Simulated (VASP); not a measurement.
# In2Au (Fm-3m) in VASP: relaxation of the atoms with r2SCAN

Aim: the relaxation of the atoms of In2Au with r2SCAN.

Program: VASP 6.6.1. These are calculated values, not measurements. Logs are shortened: lines on timing, memory, paths and dates and some standing lists are left out, and cuts for length are marked.

## Step 1: The cell of the first run

It takes space group Fm-3m (No. 225, cubic). Conventional cell: a = 6.573 Å, b = 6.573 Å, c = 6.573 Å, α = 90.00°, β = 90.00°, γ = 90.00°. Within 3.7 Å of In (site symmetry -43m) lie 4 Au at 2.85 Å and 6 In at 3.29 Å. Within 3.7 Å of Au (site symmetry m-3m) lie 8 In at 2.85 Å.

## Step 2: Relaxation of the atoms, r2SCAN

POSCAR reads:

```
In2Au
1.0
    0.0000000000      3.2863000400      3.2863000400
    3.2863000400      0.0000000000      3.2863000400
    3.2863000400      3.2863000400      0.0000000000
In Au
2 1
Direct
    0.2500000000      0.2500000000      0.2500000000
    0.7500000000      0.7500000000      0.7500000000
    0.0000000000      0.0000000000      0.0000000000
```

INCAR.step1 reads:

```
SYSTEM = In2Au
PREC     = Accurate       ! precision mode
ENCUT    = 520            ! plane-wave cutoff, eV
ISMEAR   = -1             ! smearing method
SIGMA    = 0.1            ! smearing width, eV
LREAL    = .False.        ! projectors in reciprocal space
LASPH    = .True.         ! aspherical terms in the spheres
NELM     = 60             ! most SCF steps
GGA      = PE             ! functional
ALGO     = Normal         ! electronic algorithm
EDIFF    = 1E-4           ! SCF threshold, eV
LWAVE    = .True.         ! write WAVECAR
LCHARG   = .False.        ! write CHGCAR
```

INCAR.step2 reads:

```
SYSTEM = In2Au
PREC     = Accurate       ! precision mode
ENCUT    = 520            ! plane-wave cutoff, eV
EDIFF    = 1E-7           ! SCF threshold, eV
ISMEAR   = -1             ! smearing method
SIGMA    = 0.1            ! smearing width, eV
LREAL    = .False.        ! projectors in reciprocal space
LASPH    = .True.         ! aspherical terms in the spheres
NELM     = 60             ! most SCF steps
ALGO     = Normal         ! electronic algorithm
ISIF     = 2              ! what is computed and relaxed
LWAVE    = .False.        ! write WAVECAR
LCHARG   = .False.        ! write CHGCAR
METAGGA  = R2SCAN         ! meta-GGA
LMIXTAU  = .True.       
IBRION   = 2              ! ionic algorithm
NSW      = 50             ! ionic steps
EDIFFG   = -0.01          ! ionic threshold
ISTART   = 1
```

KPOINTS reads:

```
Automatic mesh
0
Gamma
  9 9 9
  0 0 0
```

Potentials or basis: VASP PAW PBE potentials, release 64 (In_d, Au).

The run is started by

```console
cat potpaw_PBE.64/In_d/POTCAR potpaw_PBE.64/Au/POTCAR > POTCAR
cp INCAR.step1 INCAR
mpirun -np 1 vasp_std > vasp.out
cp INCAR.step2 INCAR
mpirun -np 1 vasp_std > vasp.out
```

OUTCAR:

```text
SYSTEM = In2Au
   PREC = Accurate
   ENCUT = 520
   EDIFF = 1E-7
   ISMEAR = -1
   LREAL = .False.
   LASPH = .True.
   NELM = 60
   ISIF = 2
   METAGGA = R2SCAN
   IBRION = 2
   NSW = 50
   EDIFFG = -0.01
   ISTART = 1

 ion  position               nearest neighbor table
   1  0.250  0.250  0.250-   3 2.85   3 2.85   3 2.85   3 2.85   2 3.29   2 3.29   2 3.29   2 3.29
                             2 3.29   2 3.29
   2  0.750  0.750  0.750-   3 2.85   3 2.85   3 2.85   3 2.85   1 3.29   1 3.29   1 3.29   1 3.29
                             1 3.29   1 3.29
   3  0.000  0.000  0.000-   2 2.85   2 2.85   2 2.85   1 2.85   2 2.85   1 2.85   1 2.85   1 2.85

  LATTYP: Found a face centered cubic cell.
 ALAT       =     6.5726000800

  Lattice vectors:

 A1 = (   0.0000000000,   3.2863000400,   3.2863000400)
 A2 = (   3.2863000400,   0.0000000000,   3.2863000400)
 A3 = (   3.2863000400,   3.2863000400,   0.0000000000)

Analysis of symmetry for initial positions (statically):
=====================================================================
 Subroutine PRICEL returns:
 Original cell was already a primitive cell.

 Routine SETGRP: Setting up the symmetry group for a
 face centered cubic supercell.

 Subroutine GETGRP returns: Found 48 space group operations
 (whereof 48 operations were pure point group operations)
 out of a pool of 48 trial point group operations.

The static configuration has the point symmetry O_h .

Analysis of symmetry for dynamics (positions and initial velocities):
=====================================================================
 Subroutine PRICEL returns:
 Original cell was already a primitive cell.

 Routine SETGRP: Setting up the symmetry group for a
 face centered cubic supercell.

 Subroutine GETGRP returns: Found 48 space group operations
 (whereof 48 operations were pure point group operations)
 out of a pool of 48 trial point group operations.

The dynamic configuration has the point symmetry O_h .

 Subroutine INISYM returns: Found 48 space group operations
 (whereof 48 operations are pure point group operations),
 and found     1 'primitive' translations

----------------------------------------------------------------------------------------

                                     Primitive cell

  volume of cell :      70.9826

  direct lattice vectors                    reciprocal lattice vectors
     0.000000000  3.286300040  3.286300040    -0.152146789  0.152146789  0.152146789
     3.286300040  0.000000000  3.286300040     0.152146789 -0.152146789  0.152146789
     3.286300040  3.286300040  0.000000000     0.152146789  0.152146789 -0.152146789

  length of vectors
     4.647530087  4.647530087  4.647530087     0.263525969  0.263525969  0.263525969

  position of ions in fractional coordinates (direct lattice)
     0.250000000  0.250000000  0.250000000
     0.750000000  0.750000000  0.750000000
     0.000000000  0.000000000  0.000000000

  ion indices of the primitive-cell ions
   primitive index   ion index
                 1           1
                 2           2
                 3           3

----------------------------------------------------------------------------------------

 KPOINTS: Automatic mesh

Automatic generation of k-mesh.
 Grid dimensions read from file:
 generate k-points for:    9    9    9

 Generating k-lattice:

  Cartesian coordinates                     Fractional coordinates (reciprocal lattice)
    -0.016905199  0.016905199  0.016905199     0.111111111  0.000000000  0.000000000
     0.016905199 -0.016905199  0.016905199     0.000000000  0.111111111  0.000000000
     0.016905199  0.016905199 -0.016905199     0.000000000  0.000000000  0.111111111

  Length of vectors
     0.029280663  0.029280663  0.029280663

  Shift w.r.t. Gamma in fractional coordinates (k-lattice)
     0.000000000  0.000000000  0.000000000

 Subroutine IBZKPT returns following result:
 ===========================================

 Found     35 irreducible k-points:

 Following reciprocal coordinates:
            Coordinates               Weight
  0.000000  0.000000  0.000000      1.000000
  0.111111  0.000000  0.000000      8.000000
  0.222222  0.000000  0.000000      8.000000
  0.333333  0.000000  0.000000      8.000000
  0.444444  0.000000  0.000000      8.000000
  0.111111  0.111111  0.000000      6.000000
[... 16 lines left out ...]
 -0.333333  0.333333  0.000000     12.000000
  0.444444  0.444444  0.000000      6.000000
 [... further k-points ...]
   k-points           NKPTS =     35   k-points in BZ     NKDIM =     35   number of bands    NBANDS=     22
   number of dos      NEDOS =    301   number of ions     NIONS =      3
   total plane-waves  NPLWV =  46656
   dimension x,y,z NGX =    36 NGY =   36 NGZ =   36
   dimension x,y,z NGXF=    72 NGYF=   72 NGZF=   72
   ions per type =               2   1
   NGX,Y,Z   is equivalent  to a cutoff of  12.88, 12.88, 12.88 a.u.
   NGXF,Y,Z  is equivalent  to a cutoff of  25.75, 25.75, 25.75 a.u.
 SYSTEM =  In2Au
   PREC   = accura    normal or accurate (medium, high low for compatibility)
   ISTART =      1    job   : 0-new  1-cont  2-samecut
   ICHARG =      0    charge: 1-file 2-atom 10-const
   ISPIN  =      1    spin polarized calculation?
   LNONCOLLINEAR =      F non collinear calculations
   LSORBIT =      F    spin-orbit coupling
   LASPH  =      T    aspherical Exc in radial PAW
   ENCUT  =  520.0 eV  38.22 Ry    6.18 a.u.   8.64  8.64  8.64*2*pi/ulx,y,z
   NELM   =     60;   NELMIN=  2; NELMDL=  0     # of ELM steps
   EDIFF  = 0.1E-06   stopping-criterion for ELM
   LREAL  =      F    real-space projection
   EDIFFG = -.1E-01   stopping-criterion for IOM
   NSW    =     50    number of steps for IOM
   IBRION =      2    ionic relax: 0-MD 1-quasi-New 2-CG
   NFREE  =      1    steps in history (QN), initial steepest desc. (CG)
   ISIF   =      2    stress and relaxation
   ISYM   =      2    0-nonsym 1-usesym 2-fastsym
   POTIM  = 0.5000    time-step for ionic-motion
   TEBEG  =    0.0;   TEEND  =   0.0 temperature during run
   PSTRESS=    0.0 pullay stress
   NELECT =      37.0000    total number of electrons
   NUPDOWN=      -1.0000    fix difference up-down
   EMIN   =  10.00;   EMAX   =-10.00  energy-range for DOS
   EFERMI =   0.00;   METHOD = LEGACY
   ISMEAR =    -1;   SIGMA  =   0.10  broadening in eV -4-tet -1-fermi 0-gaus
   EFERMI_NEDOS =   21; number of points for ismear=-14 and -15
   IALGO  =     38    algorithm
   IMIX   =      4    mixing-type and parameters
     AMIX     =   0.40;   BMIX     =  1.00
     AMIX_MAG =   1.60;   BMIX_MAG =  1.00
  volume/ion in A,a.u.               =      23.66       159.67
  Fermi-wavevector in a.u.,A,eV,Ry     =   1.317523  2.489757 23.617901  1.735867
  Thomas-Fermi vector in A             =   2.447558
   LORBIT       =      0    0 simple, 1 ext, 2 COOP (PROOUT), +10 PAW based schemes
   METAGGA = R2SCAN    functional components
   LHFCALC =     F    Hartree Fock is set to
   AEXX    =    0.0000 exact exchange contribution
   IVDW    =     0    specifies the selected vdW correction
   LEPSILON=     F    determine dielectric tensor
   LRPA    =     F    only Hartree local field effects (RPA)
 conjugate gradient relaxation of ions
 non-spin polarized calculation
  energy-cutoff  :      520.00
  volume of cell :       70.98
 maximum number of plane-waves:      1932
   NGX = 17   NGY = 17   NGZ = 17

 number of electron      37.0000004 magnetization

 Free energy of the ion-electron system (eV)
  ---------------------------------------------------
  ext. energy  EPLUGINS =         0.00000000
  ---------------------------------------------------
  free energy    TOTEN  =       -96.69647775 eV

  energy without entropy =      -96.66386439  energy(sigma->0) =      -96.68017107

 E-fermi :   7.7598     XC(G=0): -11.4291

 val. band max:        7.7421332956   @ k =   0.1111   0.0000   0.0000
 cond. band min:       7.7985284161   @ k =   0.2222   0.2222   0.0000
 fundamental gap:      0.0563951205
 Fermi energy:         7.7598200913

 k-point     1 :       0.0000    0.0000    0.0000
  band No.  band energies     occupation
      1      -7.7944      2.00000
      2      -7.7944      2.00000
      3      -7.6464      2.00000
      4      -7.6463      2.00000
      5      -7.6463      2.00000
      6      -7.3800      2.00000
[... 14 lines left out ...]
     21      11.4473      0.00000
     22      11.4473      0.00000

 k-point     2 :       0.1111    0.0000    0.0000
  band No.  band energies     occupation
      1      -7.7765      2.00000
      2      -7.7765      2.00000
      3      -7.6461      2.00000
      4      -7.6379      2.00000
      5      -7.6378      2.00000
      6      -7.3873      2.00000
[... 14 lines left out ...]
     21      11.6201      0.00000
     22      11.9159      0.00000

 k-point     3 :       0.2222    0.0000    0.0000
  band No.  band energies     occupation
      1      -7.7254      2.00000
      2      -7.7254      2.00000
      3      -7.6390      2.00000
      4      -7.6135      2.00000
      5      -7.6135      2.00000
      6      -7.4086      2.00000
[... 14 lines left out ...]
     21      11.6134      0.00000
     22      11.9399      0.00000

 k-point     4 :       0.3333    0.0000    0.0000
  band No.  band energies     occupation
      1      -7.6474      2.00000
      2      -7.6474      2.00000
      3      -7.6153      2.00000
      4      -7.5764      2.00000
      5      -7.5764      2.00000
      6      -7.4423      2.00000
[... 14 lines left out ...]
     21      11.1303      0.00000
     22      11.6394      0.00000

 k-point     5 :       0.4444    0.0000    0.0000
  band No.  band energies     occupation
      1      -7.5796      2.00000
      2      -7.5539      2.00000
      3      -7.5539      2.00000
      4      -7.5310      2.00000
      5      -7.5310      2.00000
      6      -7.4854      2.00000
[... 417 lines left out ...]
 k-point    22 :      -0.4444    0.3333    0.0000
  band No.  band energies     occupation
      1      -7.6898      2.00000
      2      -7.6791      2.00000
      3      -7.6130      2.00000
      4      -7.5192      2.00000
      5      -7.5038      2.00000
      6      -7.4963      2.00000
[... 14 lines left out ...]
     21      11.8655      0.00000
     22      14.4839      0.00000

 k-point    23 :      -0.3333    0.3333    0.0000
  band No.  band energies     occupation
      1      -7.6489      2.00000
      2      -7.6272      2.00000
      3      -7.6224      2.00000
      4      -7.5552      2.00000
      5      -7.5287      2.00000
      6      -7.4748      2.00000
[... 14 lines left out ...]
     21      13.4291      0.00000
     22      13.5926      0.00000

 k-point    24 :       0.4444    0.4444    0.0000
  band No.  band energies     occupation
      1      -7.7465      2.00000
      2      -7.7271      2.00000
      3      -7.5966      2.00000
      4      -7.5136      2.00000
      5      -7.5136      2.00000
      6      -7.4825      2.00000
[... 14 lines left out ...]
     21      10.2488      0.00000
     22      16.6812      0.00000

 [... further k-points ...]
[... 5 lines left out ...]
  --------------------------------------------------------------------------------------
  -------------------------------------------------------------------------------------
  Total        0.0724505      0.0724505      0.0724505      0.0000000      0.0000000      0.0000000
  in kB        1.6353119      1.6353119      1.6353119      0.0000000      0.0000000      0.0000000
  external PRESSURE =       1.6353119 kB  Pullay stress =       0.0000000 kB

 VOLUME and BASIS-vectors are now :
 -----------------------------------------------------------------------------
  energy-cutoff  :      520.00
  volume of cell :       70.98
      direct lattice vectors                 reciprocal lattice vectors
     0.000000000  3.286300040  3.286300040    -0.152146789  0.152146789  0.152146789
     3.286300040  0.000000000  3.286300040     0.152146789 -0.152146789  0.152146789
     3.286300040  3.286300040  0.000000000     0.152146789  0.152146789 -0.152146789

 POSITION                                       TOTAL-FORCE (eV/Angst)
 -----------------------------------------------------------------------------------
      1.64315      1.64315      1.64315         0.000000      0.000000      0.000000
      4.92945      4.92945      4.92945        -0.000000     -0.000000     -0.000000
      0.00000      0.00000      0.00000        -0.000000     -0.000000     -0.000000
 -----------------------------------------------------------------------------------
    total drift:                                0.000000      0.000000      0.000000

  FREE ENERGIE OF THE ION-ELECTRON SYSTEM (eV)
  ---------------------------------------------------
  free  energy   TOTEN  =       -96.6964777460 eV

  energy  without entropy=      -96.6638643906  energy(sigma->0) =      -96.68017107

 reached required accuracy - stopping structural energy minimisation
```

Run time: 4.6 min. Hardware: 1 thread of AMD EPYC 9R14 (Zen 4), shared host; peak memory 0.22 GiB.

What came out:

```
Free energy             : -96.6965 eV
Pressure after relaxing : 0.2 GPa
Band gap on the k mesh  : zero (an odd number of electrons rules out a gap without spin polarisation)
```

Final structure:
```
In Au
1.0
     0.00000    3.28630    3.28630
     3.28630    0.00000    3.28630
     3.28630    3.28630    0.00000
In Au
2 1
Direct
  0.25000 0.25000 0.25000
  0.75000 0.75000 0.75000
  0.00000 0.00000 0.00000
```

Caveat: the relaxation stopped at its first step, so nothing moved; the PAW data sets were made with another functional, which shifts forces and pressure a little; spin-orbit coupling is left out, which moves the levels of the heavy elements.

The gap in the log of VASP goes by the Fermi energy; the results here count the filled bands.